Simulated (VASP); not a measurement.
# ZnIr (P-6m2) in VASP: a series of runs

The runs below take ZnIr through single point, with PBEsol.

Program: VASP 6.6.1. These are calculated values, not measurements. Logs are shortened: lines on timing, memory, paths and dates and some standing lists are left out, and cuts for length are marked.

## Step 1: The cell of the first run

The structure is hexagonal, space group P-6m2 (No. 187). Conventional cell: a = 2.785 Å, b = 2.785 Å, c = 4.128 Å, α = 90.00°, β = 90.00°, γ = 120.00°. Zn (site symmetry -6m2) has 6 Ir at 2.62 Å and 6 Zn at 2.79 Å within 3.5 Å. Within 3.5 Å of Ir (site symmetry -6m2) lie 6 Zn at 2.62 Å and 6 Ir at 2.79 Å.

## Step 2: Single point, PBEsol (biaxial strain in the a-b plane: +1.0 %)

File INCAR:

```
SYSTEM = ZnIr
PREC = Accurate
ENCUT = 520
EDIFF = 1E-7
ISMEAR = 0
SIGMA = 0.1
LREAL = .FALSE.
LASPH = .TRUE.
NELM = 80
ALGO = Normal
ISIF = 2
LWAVE = .FALSE.
LCHARG = .TRUE.
GGA = PS
LELF = .TRUE.
LVHAR = .TRUE.
NBANDS = 18
```

File KPOINTS:

```
regular mesh
0
G
  18 18 10
  0 0 0
```

File POSCAR:

```
ZnIr
1.0
    2.7853230667      0.0000000000      0.0000000000
   -1.3926615334      2.4121605335      0.0000000000
    0.0000000000      0.0000000000      4.1284721922
Zn Ir
1 1
Direct
    0.6666666667      0.3333333333      0.5000000000
    0.0000000000      0.0000000000      0.0000000000
```

Potentials or basis: VASP PAW PBE potentials, release 64 (Zn, Ir).

Launch:

```sh
$ cat potpaw_PBE.64/Zn/POTCAR potpaw_PBE.64/Ir/POTCAR > POTCAR
$ mpirun -np 1 vasp_std > vasp.out
```

OUTCAR:

```text
SYSTEM = ZnIr
   PREC = Accurate
   ENCUT = 520
   EDIFF = 1E-7
   ISMEAR = 0
   LREAL = .FALSE.
   LASPH = .TRUE.
   NELM = 80
   ISIF = 2
   GGA = PS

 ion  position               nearest neighbor table
   1  0.667  0.333  0.500-   2 2.62   2 2.62   2 2.62   2 2.62   2 2.62   2 2.62
   2  0.000  0.000  0.000-   1 2.62   1 2.62   1 2.62   1 2.62   1 2.62   1 2.62

  LATTYP: Found a hexagonal cell.
 ALAT       =     2.7853230667
 C/A-ratio  =     1.4822238187

  Lattice vectors:

 A1 = (   2.7853230667,   0.0000000000,   0.0000000000)
 A2 = (  -1.3926615334,   2.4121605335,   0.0000000000)
 A3 = (   0.0000000000,   0.0000000000,   4.1284721922)

Analysis of symmetry for initial positions (statically):
=====================================================================
 Subroutine PRICEL returns:
 Original cell was already a primitive cell.

 Routine SETGRP: Setting up the symmetry group for a
 hexagonal supercell.

 Subroutine GETGRP returns: Found 12 space group operations
 (whereof 12 operations were pure point group operations)
 out of a pool of 24 trial point group operations.

The static configuration has the point symmetry D_3h.

Analysis of symmetry for dynamics (positions and initial velocities):
=====================================================================
 Subroutine PRICEL returns:
 Original cell was already a primitive cell.

 Routine SETGRP: Setting up the symmetry group for a
 hexagonal supercell.

 Subroutine GETGRP returns: Found 12 space group operations
 (whereof 12 operations were pure point group operations)
 out of a pool of 24 trial point group operations.

The dynamic configuration has the point symmetry D_3h.

 Subroutine INISYM returns: Found 12 space group operations
 (whereof 12 operations are pure point group operations),
 and found     1 'primitive' translations

----------------------------------------------------------------------------------------

                                     Primitive cell

  volume of cell :      27.7377

  direct lattice vectors                    reciprocal lattice vectors
     2.785323067  0.000000000  0.000000000     0.359024780  0.207283053  0.000000000
    -1.392661533  2.412160533  0.000000000     0.000000000  0.414566106  0.000000000
     0.000000000  0.000000000  4.128472192     0.000000000  0.000000000  0.242220355

  length of vectors
     2.785323067  2.785323067  4.128472192     0.414566106  0.414566106  0.242220355

  position of ions in fractional coordinates (direct lattice)
     0.666666667  0.333333333  0.500000000
     0.000000000  0.000000000  0.000000000

  ion indices of the primitive-cell ions
   primitive index   ion index
                 1           1
                 2           2

----------------------------------------------------------------------------------------

 KPOINTS: regular mesh

Automatic generation of k-mesh.
 Grid dimensions read from file:
 generate k-points for:   18   18   10

 Generating k-lattice:

  Cartesian coordinates                     Fractional coordinates (reciprocal lattice)
     0.019945821  0.011515725  0.000000000     0.055555556 -0.000000000  0.000000000
     0.000000000  0.023031450  0.000000000     0.000000000  0.055555556  0.000000000
     0.000000000  0.000000000  0.024222035     0.000000000  0.000000000  0.100000000

  Length of vectors
     0.023031450  0.023031450  0.024222035

  Shift w.r.t. Gamma in fractional coordinates (k-lattice)
     0.000000000  0.000000000  0.000000000

 Subroutine IBZKPT returns following result:
 ===========================================

 Found    222 irreducible k-points:

 Following reciprocal coordinates:
            Coordinates               Weight
  0.000000  0.000000  0.000000      1.000000
  0.055556 -0.000000  0.000000      6.000000
  0.111111 -0.000000  0.000000      6.000000
  0.166667  0.000000  0.000000      6.000000
  0.222222 -0.000000  0.000000      6.000000
  0.277778 -0.000000  0.000000      6.000000
[... 16 lines left out ...]
  0.333333  0.111111  0.000000     12.000000
  0.388889  0.111111  0.000000     12.000000
 [... further k-points ...]
   k-points           NKPTS =    222   k-points in BZ     NKDIM =    222   number of bands    NBANDS=     18
   number of dos      NEDOS =    301   number of ions     NIONS =      2
   total plane-waves  NPLWV =  18432
   dimension x,y,z NGX =    24 NGY =   24 NGZ =   32
   dimension x,y,z NGXF=    48 NGYF=   48 NGZF=   64
   ions per type =               1   1
   NGX,Y,Z   is equivalent  to a cutoff of  14.32, 14.32, 12.89 a.u.
   NGXF,Y,Z  is equivalent  to a cutoff of  28.65, 28.65, 25.77 a.u.
 SYSTEM =  ZnIr
   PREC   = accura    normal or accurate (medium, high low for compatibility)
   ISTART =      0    job   : 0-new  1-cont  2-samecut
   ICHARG =      2    charge: 1-file 2-atom 10-const
   ISPIN  =      1    spin polarized calculation?
   LNONCOLLINEAR =      F non collinear calculations
   LSORBIT =      F    spin-orbit coupling
   LASPH  =      T    aspherical Exc in radial PAW
   ENCUT  =  520.0 eV  38.22 Ry    6.18 a.u.   5.18  5.18  7.68*2*pi/ulx,y,z
   NELM   =     80;   NELMIN=  2; NELMDL= -5     # of ELM steps
   EDIFF  = 0.1E-06   stopping-criterion for ELM
   LREAL  =      F    real-space projection
   EDIFFG = 0.1E-05   stopping-criterion for IOM
   NSW    =      0    number of steps for IOM
   IBRION =     -1    ionic relax: 0-MD 1-quasi-New 2-CG
   NFREE  =      0    steps in history (QN), initial steepest desc. (CG)
   ISIF   =      2    stress and relaxation
   ISYM   =      2    0-nonsym 1-usesym 2-fastsym
   POTIM  = 0.5000    time-step for ionic-motion
   TEBEG  =    0.0;   TEEND  =   0.0 temperature during run
   PSTRESS=    0.0 pullay stress
   NELECT =      21.0000    total number of electrons
   NUPDOWN=      -1.0000    fix difference up-down
   EMIN   =  10.00;   EMAX   =-10.00  energy-range for DOS
   EFERMI =   0.00;   METHOD = LEGACY
   ISMEAR =     0;   SIGMA  =   0.10  broadening in eV -4-tet -1-fermi 0-gaus
   EFERMI_NEDOS =   21; number of points for ismear=-14 and -15
   IALGO  =     38    algorithm
   IMIX   =      4    mixing-type and parameters
     AMIX     =   0.40;   BMIX     =  1.00
     AMIX_MAG =   1.60;   BMIX_MAG =  1.00
  volume/ion in A,a.u.               =      13.87        93.59
  Fermi-wavevector in a.u.,A,eV,Ry     =   1.492076  2.819614 30.290516  2.226290
  Thomas-Fermi vector in A             =   2.604650
   LORBIT       =      0    0 simple, 1 ext, 2 COOP (PROOUT), +10 PAW based schemes
   GGA     = PS    functional components
   LHFCALC =     F    Hartree Fock is set to
   AEXX    =    0.0000 exact exchange contribution
   IVDW    =     0    specifies the selected vdW correction
   LEPSILON=     F    determine dielectric tensor
   LRPA    =     F    only Hartree local field effects (RPA)
 non-spin polarized calculation
 Gauss-broadening in eV      SIGMA  =   0.10
  energy-cutoff  :      520.00
  volume of cell :       27.74
 maximum number of plane-waves:       762
 NGX is ok and might be reduce to    24
   NGX = 11   NGY = 11   NGZ = 15

 number of electron      20.9999990 magnetization

 Free energy of the ion-electron system (eV)
  ---------------------------------------------------
  ext. energy  EPLUGINS =         0.00000000
  ---------------------------------------------------
  free energy    TOTEN  =       -11.73656744 eV

  energy without entropy =      -11.73032919  energy(sigma->0) =      -11.73344832

 E-fermi :   6.2945     XC(G=0): -13.2228

 val. band max:        6.2934669956   @ k =   0.3333   0.1667   0.5000
 cond. band min:       6.2954473517   @ k =   0.3333   0.0556   0.4000
 fundamental gap:      0.0019803561
 Fermi energy:         6.2944974823

 k-point     1 :       0.0000    0.0000    0.0000
  band No.  band energies     occupation
      1      -4.2281      2.00000
      2      -1.5166      2.00000
      3      -0.7326      2.00000
      4      -0.7326      2.00000
      5      -0.4084      2.00000
      6      -0.4084      2.00000
[... 10 lines left out ...]
     17      25.7535      0.00000
     18      25.7535      0.00000

 k-point     2 :       0.0556   -0.0000    0.0000
  band No.  band energies     occupation
      1      -4.1311      2.00000
      2      -1.4822      2.00000
      3      -0.7457      2.00000
      4      -0.7147      2.00000
      5      -0.4276      2.00000
      6      -0.4156      2.00000
[... 10 lines left out ...]
     17      25.5157      0.00000
     18      26.5057      0.00000

 k-point     3 :       0.1111   -0.0000    0.0000
  band No.  band energies     occupation
      1      -3.8457      2.00000
      2      -1.3915      2.00000
      3      -0.7794      2.00000
      4      -0.6627      2.00000
      5      -0.4839      2.00000
      6      -0.4363      2.00000
[... 10 lines left out ...]
     17      25.5144      0.00000
     18      25.8061      0.00000

 k-point     4 :       0.1667    0.0000    0.0000
  band No.  band energies     occupation
      1      -3.3909      2.00000
      2      -1.2808      2.00000
      3      -0.8125      2.00000
      4      -0.5820      2.00000
      5      -0.5731      2.00000
      6      -0.4682      2.00000
[... 375 lines left out ...]
      4      -0.6395      2.00000
      5      -0.6156      2.00000
      6       0.0967      2.00000
[... 10 lines left out ...]
     17      22.1767      0.00000
     18      24.8554      0.00000

 k-point    23 :       0.3333    0.1111    0.0000
  band No.  band energies     occupation
      1      -1.3876      2.00000
      2      -1.0752      2.00000
      3      -1.0610      2.00000
      4      -0.6453      2.00000
      5      -0.4367      2.00000
      6       0.5541      2.00000
[... 10 lines left out ...]
     17      20.3483      0.00000
     18      23.9687      0.00000

 k-point    24 :       0.3889    0.1111    0.0000
  band No.  band energies     occupation
      1      -1.3963      2.00000
      2      -1.1274      2.00000
      3      -1.0317      2.00000
      4      -0.6642      2.00000
      5      -0.3207      2.00000
      6       0.9221      2.00000
[... 10 lines left out ...]
     17      19.8769      0.00000
     18      23.3592      0.00000

 [... further k-points ...]

------------------------ aborting loop because EDIFF is reached ----------------------------------------

  FORCE on cell =-STRESS in cart. coord.  units (eV):
  Direction    XX          YY          ZZ          XY          YZ          ZX
  --------------------------------------------------------------------------------------
  -------------------------------------------------------------------------------------
  Total       -0.5991289     -0.5991289      0.0080977      0.0000000     -0.0000000      0.0000000
  in kB      -34.6066628    -34.6066628      0.4677377      0.0000000     -0.0000000      0.0000000
  external PRESSURE =     -22.9151960 kB  Pullay stress =       0.0000000 kB

 VOLUME and BASIS-vectors are now :
 -----------------------------------------------------------------------------
  energy-cutoff  :      520.00
  volume of cell :       27.74
      direct lattice vectors                 reciprocal lattice vectors
     2.785323067  0.000000000  0.000000000     0.359024780  0.207283053  0.000000000
    -1.392661533  2.412160533  0.000000000     0.000000000  0.414566106  0.000000000
     0.000000000  0.000000000  4.128472192     0.000000000  0.000000000  0.242220355

 POSITION                                       TOTAL-FORCE (eV/Angst)
 -----------------------------------------------------------------------------------
      1.39266      0.80405      2.06424         0.000000      0.000000      0.000000
      0.00000      0.00000      0.00000        -0.000000      0.000000      0.000000
 -----------------------------------------------------------------------------------
    total drift:                               -0.000000      0.000000      0.000000

  FREE ENERGIE OF THE ION-ELECTRON SYSTEM (eV)
  ---------------------------------------------------
  free  energy   TOTEN  =       -11.7365674360 eV

  energy  without entropy=      -11.7303291944  energy(sigma->0) =      -11.73344832
```

It took 2.2 min on 1 thread of AMD EPYC 7R13, shared host; peak memory 0.22 GiB.

Results:

- Free energy: -11.7366 eV
- Pressure: -2.3 GPa
- Band gap on the k mesh: zero (an odd number of electrons rules out a gap without spin polarisation)

Levels at points of the mesh, in eV from the Fermi level:
| k point | band 8 | band 9 | band 10 | band 11 | band 12 | band 13 |
| --- | --- | --- | --- | --- | --- | --- |
| (0.00, 0.00, 0.00) | -2.61 | -2.61 | -0.56 | -0.05 | -0.05 | 5.79 |
| (0.50, 0.00, 0.00) | -3.72 | -1.99 | -0.58 | 1.45 | 3.69 | 7.24 |
| (0.00, 0.00, 0.50) | -3.16 | -2.42 | -2.42 | -0.15 | -0.15 | 12.09 |
| (0.50, 0.00, 0.50) | -1.29 | -1.25 | -1.13 | 0.66 | 1.46 | 4.66 |

Caveat: the cell differs from its parent crystal (biaxial strain in the a-b plane: +1.0 %); the PAW data sets were made with another functional, which shifts forces and pressure a little; spin-orbit coupling is left out, which moves the levels of the heavy elements.

## Step 3: Single point, PBEsol (biaxial strain in the a-b plane: +2.0 %, then relaxed in part)

File INCAR:

```
PREC     = Accurate       # precision mode
ENCUT    = 520            # plane-wave cutoff, eV
EDIFF    = 1E-6           # SCF threshold, eV
ISMEAR   = 0              # smearing method
SIGMA    = 0.1            # smearing width, eV
LREAL    = False          # projectors in reciprocal space
LASPH    = True           # aspherical terms in the spheres
NELM     = 80             # most SCF steps
ALGO     = Normal         # electronic algorithm
ISIF     = 2              # what is computed and relaxed
LWAVE    = False          # write WAVECAR
LCHARG   = False          # write CHGCAR
GGA      = PS             # functional
NBANDS   = 18             # bands
```

File KPOINTS:

```
Automatic mesh
0
Gamma
  18 18 10
```

File POSCAR:

```
ZnIr
1.0
    2.8129005228      0.0000000000      0.0000000000
   -1.4064502614      2.4360433111      0.0000000000
    0.0000000000      0.0000000000      4.0857810925
Zn Ir
1 1
Direct
    0.6666666667      0.3333333333      0.5000000000
    0.0000000000      0.0000000000      0.0000000000
```

Potentials or basis: VASP PAW PBE potentials, release 64 (Zn, Ir).

Launch:

```sh
$ cat potpaw_PBE.64/Zn/POTCAR potpaw_PBE.64/Ir/POTCAR > POTCAR
$ mpirun -np 1 vasp_std > vasp.out
```

It took 93 s on 1 thread of AMD EPYC 7R13, shared host; peak memory 0.21 GiB.

Results (log left out):

```yaml
Free_energy: -11.7185 eV
Pressure: -4.1 GPa
Band_gap_on_the_k_mesh: zero (an odd number of electrons rules out a gap without spin polarisation)
```

Stress tensor (GPa, compression positive):
```
-6.62  0.00  0.00
 0.00 -6.62  0.00
 0.00  0.00  0.87
```

Levels at points of the mesh, in eV from the Fermi level:
```csv
k point,band 8,band 9,band 10,band 11,band 12,band 13
"(0.00, 0.00, 0.00)",-2.54,-2.54,-0.29,-0.09,-0.09,6.10
"(0.50, 0.00, 0.00)",-3.63,-2.02,-0.56,1.35,3.61,7.39
"(0.00, 0.00, 0.50)",-2.95,-2.33,-2.33,-0.20,-0.20,12.48
"(0.50, 0.00, 0.50)",-1.32,-1.19,-1.06,0.67,1.36,4.81
```

Caveat: the cell differs from its parent crystal (biaxial strain in the a-b plane: +2.0 %, then relaxed in part); the stress differs along the axes, from -7 to 1 GPa; the PAW data sets were made with another functional, which shifts forces and pressure a little; spin-orbit coupling is left out, which moves the levels of the heavy elements.

(Continued in part 2 of 3.)

The gap in the log of VASP goes by the Fermi energy; the results here count the filled bands.